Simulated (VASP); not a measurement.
ScF3, 4 atoms in the cell. Symmetry: Pm-3m, No. 221, cubic system. Conventional cell: a = 4.012 Å, b = 4.012 Å, c = 4.012 Å, α = 90.00°, β = 90.00°, γ = 90.00°. Around Sc (site symmetry m-3m) lie 6 F at 2.01 Å. F (site symmetry 4/mmm) has 2 Sc at 2.01 Å as nearest neighbours. 

| Property | Result |
| --- | --- |
| Program | VASP 6.6.1 |
| Task | single point |
| Functional | PBE |
| Potentials or basis | VASP PAW PBE potentials, release 64 (Sc_sv, F) |
| Cutoff | 520 eV |
| k mesh | 7 × 7 × 7 |
| Occupations | gaussian, width 0.012 eV |
| Spin | no spin polarisation |
| Further INCAR settings | ALGO = Fast; EDIFF = 1e-07 |

Potentials or basis: VASP PAW PBE potentials, release 64 (Sc_sv, F).

The run is started by

```bash
$ cat potpaw_PBE.64/Sc_sv/POTCAR potpaw_PBE.64/F/POTCAR > POTCAR
$ mpirun -np 1 vasp_std > vasp.out
```

Hardware: 1 thread of Intel(R) Xeon(R) 6975P-C (Granite Rapids), on a shared host.

Question: Estimate the wall time of this run.

Answer: Run time: 19 s on 1 thread of Intel(R) Xeon(R) 6975P-C (Granite Rapids), on a shared host, peak memory 0.17 GiB. Counts: scf iterations 20, k points 20.
